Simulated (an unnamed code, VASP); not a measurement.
# ScF3 in two plane-wave programs, part 2 of 2

One calculation is typed for both programs; each brings its own data sets and cutoff. How far apart do they land? The cell is taken from a series of VASP runs on this material, whose earlier steps may have relaxed, scaled or displaced it; both programs get it as it stands.

VASP 6.6.1 and the unnamed code.

So far. Step 4 (Comparison): The walks stopped with 0.00 GPa left in the unnamed code and -0.02 GPa in VASP; each walk ends within a tolerance, so the volume difference is uncertain by about these residues over the bulk modulus, most in soft cells.

**5. The unnamed code: relaxation of cell and atoms, PBE with D3(BJ)**

Level of this step: the unnamed code beside VASP: Kohn-Sham DFT, plane waves, PBE with D3(BJ) (unnamed code).

The relaxed volume is the usual yardstick between codes: its relative difference is about their pressure difference at one cell divided by the bulk modulus. The cell compared in this pair holds 66.54 Å³, against 63.18 Å³ for the pair before.

The cell is taken from a series of VASP runs on this material, whose earlier steps may have relaxed, scaled or displaced it; both programs get it as it stands.

input.yaml

```yaml
crystal:
  lattice:
    - [4.0521798115, 0.0, 0.0]
    - [0.0, 4.0521798115, 0.0]
    - [0.0, 0.0, 4.0521798115]
  atoms:
    - { symbol: Sc, position: [0.0, 0.0, 0.0] }
    - { symbol: F, position: [0.0, 0.0, 0.5] }
    - { symbol: F, position: [0.0, 0.5, 0.0] }
    - { symbol: F, position: [0.5, 0.0, 0.0] }
hamiltonian:
  xc: pbe
  pseudopotentials: { kind: paw }
  dispersion: d3bj
kpoints:
  mp_grid: { grid: [6, 6, 6] }
scf:
  occupations: { method: gaussian, width: 0.03 }
relax:
  f_tol: 0.01
  max_steps: 60
  cell: { stress_tol: 0.05 }
output:
  forces: true
  stress: true
```

Command:

```console
$ dft run input.yaml --threads 4 --pin off --max-ram 9216MiB --backend cpu --events-out ev --progress --plain --runs-dir out
```

Numbers of over 12 decimals in the logs are rounded to 6 here.

The log of the run:

```text
[...]
Crystal: 4 atoms, lattice volume = 66.537 Å³
Basis set: ecut = 420 eV, 1309 PW (Γ), exchange–correlation on 60×60×60 points (8 copies of the dense FFT grid, shifted against one another)
Bands: 20, of which v1, the nominal top of the filled ones, is band 16 counted from 1 (15 counted from 0)
Symmetry: 48 space group operations
[...]
k-points: 20 of 216
[...]
-0.000000      -0.000000      -0.018805
  P = ⅓ Tr σ = -0.0188 GPa (-0.188 kbar)
--- Relaxed structure (3 steps of the walk, 3 accepted, 1 SCFs on fresh bases) ---
[...]
cell:  # Å, volume = 66.3664 Å³
    - [4.048705, 0, 0]
    - [0, 4.048705, 0.0]
    - [0, 0.0, 4.048705]
  atoms:
    - { symbol: Sc, position: [0, 0, 0] }
    - { symbol: F, position: [0, 0, 0.5] }
    - { symbol: F, position: [0, 0.5, 0] }
    - { symbol: F, position: [0.5, 0, 0] }
[key lines of the parts left out:]
SCF converged after 7 iterations
Free energy (F): -4568.827680 eV
Fermi energy:    2.674043 eV
```

It took 0.71 s on 4 threads of AMD EPYC 9R45 (Zen 5), shared host; peak memory 0.51 GiB; 2 s of CPU time.

**6. VASP: relaxation of cell and atoms, PBE with D3(BJ)**

The same cell, functional, mesh and smearing now go to VASP, with its own data sets and cutoff.

INCAR

```
SYSTEM = ScF3
PREC = Accurate
ENCUT = 520
EDIFF = 1E-06
NELM = 100
ISMEAR = 0
SIGMA = 0.03
LREAL = .FALSE.
ALGO = Normal
GGA = PE
IVDW = 12
NBANDS = 22
LORBIT = 11
LWAVE = .FALSE.
LCHARG = .FALSE.
KPAR = 4
IBRION = 2
NSW = 50
ISIF = 3
EDIFFG = -0.004
```

POSCAR

```
ScF3
1.0
    4.0521798115      0.0000000000      0.0000000000
    0.0000000000      4.0521798115      0.0000000000
    0.0000000000      0.0000000000      4.0521798115
Sc F
1 3
Direct
    0.0000000000      0.0000000000      0.0000000000
    0.0000000000      0.0000000000      0.5000000000
    0.0000000000      0.5000000000      0.0000000000
    0.5000000000      0.0000000000      0.0000000000
```

KPOINTS

```
Automatic mesh
0
Gamma
6 6 6
0 0 0
```

Potentials, in the order of the species: Sc_sv and F (PBE family, release 64).

Command:

```console
$ mpirun -np 4 vasp_std
```

The log of the run:

```text
[banner, memory and clock lines left out]
running    4 mpi-ranks, on    1 nodes
[...]
LDA part: xc-table for (Slater+PW92), standard interpolation
 POSCAR, INCAR and KPOINTS ok, starting setup
[...]
entering main loop
       N       E                     dE             d eps       ncg     rms          rms(c)
DAV:   1     0.426398624967E+03    0.42640E+03   -0.15562E+04   880   0.148E+03
DAV:   2     0.119290489428E+02   -0.41447E+03   -0.40000E+03  1146   0.457E+02
DAV:   3    -0.309329896240E+02   -0.42862E+02   -0.42074E+02  1228   0.166E+02
DAV:   4    -0.322890030254E+02   -0.13560E+01   -0.13541E+01  1132   0.273E+01
[...]
DAV:  13    -0.275432591969E+02   -0.20114E-05   -0.55650E-05   950   0.639E-02    0.137E-02
DAV:  14    -0.275432562575E+02    0.29395E-05   -0.67117E-06  1264   0.449E-02    0.277E-03
DAV:  15    -0.275432563534E+02   -0.95970E-07   -0.10524E-06   566   0.899E-03
   1 F= -.27908943E+02 E0= -.27908943E+02  d E =-.279089E+02
[...]
DAV:   3    -0.275446632155E+02    0.25642E-03   -0.44077E-04  1098   0.397E-01    0.478E-02
DAV:   4    -0.275446206564E+02    0.42559E-04   -0.97591E-05  1232   0.124E-01    0.189E-02
DAV:   5    -0.275446154429E+02    0.52135E-05   -0.11247E-05   960   0.312E-02    0.364E-03
DAV:   6    -0.275446149698E+02    0.47306E-06   -0.76318E-07   596   0.131E-02
   2 F= -.27909024E+02 E0= -.27909024E+02  d E =-.814350E-04
 trial-energy change:   -0.000081  1 .order   -0.000074   -0.000270    0.000122
 step:   0.7120(harm=  0.6886)  dis= 0.00000  next Energy=   -27.909042 (dE=-0.989E-04)
[...]
N       E                     dE             d eps       ncg     rms          rms(c)
DAV:   1    -0.275445017089E+02    0.11373E-03   -0.57820E-03  1052   0.760E-01    0.132E-01
DAV:   2    -0.275442869932E+02    0.21472E-03   -0.89411E-04  1006   0.224E-01    0.375E-02
DAV:   3    -0.275442654372E+02    0.21556E-04   -0.37163E-05  1104   0.115E-01    0.137E-02
DAV:   4    -0.275442625089E+02    0.29283E-05   -0.72786E-06  1002   0.358E-02    0.621E-03
DAV:   5    -0.275442634858E+02   -0.97688E-06   -0.27741E-06   736   0.139E-02
   3 F= -.27909040E+02 E0= -.27909040E+02  d E =-.973694E-04
[...]
reached required accuracy - stopping structural energy minimisation
```

Parts of OUTCAR (step 6):

```text
 Edisp (eV)   -0.36441

 Edisp (eV)   -0.36478

  Total       0.01005     0.01005     0.01005     0.00000     0.00000    -0.00000
  in kB       0.24141     0.24141     0.24141     0.00000     0.00000    -0.00000
  external pressure =        0.24 kB  Pullay stress =        0.00 kB

 POSITION                                       TOTAL-FORCE (eV/Angst)
 -----------------------------------------------------------------------------------
      0.00000      0.00000      0.00000         0.000000     -0.000000      0.000000
      0.00000      0.00000      2.02759         0.000000      0.000000      0.000000
     -0.00000      2.02759      0.00000        -0.000000     -0.000000      0.000000
      2.02759      0.00000      0.00000         0.000000     -0.000000      0.000000
 -----------------------------------------------------------------------------------
    total drift:                               -0.000000      0.000000      0.000000

  FREE ENERGIE OF THE ION-ELECTRON SYSTEM (eV)
  ---------------------------------------------------
  free  energy   TOTEN  =       -27.9090403445 eV

  energy  without entropy=      -27.9090403445  energy(sigma->0) =      -27.90904034

[... 2 parts as in an earlier step ...]

[... 2 further parts left out ...]
[key lines of the parts left out:]
E-fermi :  -3.3499
```

**7. Side by side**

What differs besides the data sets and the points named for the pairs above, as far as they apply: VASP leaves aspherical gradient terms in its spheres out (LASPH is not set), the unnamed code keeps them. Total energies have different zeros and are not compared.

The two programs side by side:

```tsv
quantity	unnamed code	VASP	difference
volume (Å³)	66.37	66.69	-0.48 %
edge a after relaxation, in the typed setting (Å)	4.049	4.055	-0.16 %
```

The walks stopped with -0.02 GPa left in the unnamed code and 0.02 GPa in VASP; each walk ends within a tolerance, so the volume difference is uncertain by about these residues over the bulk modulus, most in soft cells.

**8. Summary of results**

```json
{"difference in volume (relaxation of cell and atoms, LDA)": "-0.70 %", "difference in volume (relaxation of cell and atoms, PBE with D3(BJ))": "-0.48 %"}
```

What this shows: The difference in volume is -0.70 % (relaxation of cell and atoms, LDA), within the 1.2 % picked in this series as the mark of a large difference, as far as the stopping tolerances let one tell. How closely two codes agree says nothing of how well the functional describes the real material.

[Lines on the potential files, build, host, timing and source positions are cut from VASP's logs without a mark.]

[Logs are printed without paths, hosts, clocks, repeated set-up lines and the standing remarks that a program may print on its own settings, such as how far it seeks lower states.]

[Hosts, paths, dates, database ids (printed as entryN), source tags and the programs' standing remarks are cut or masked in the printed files.]
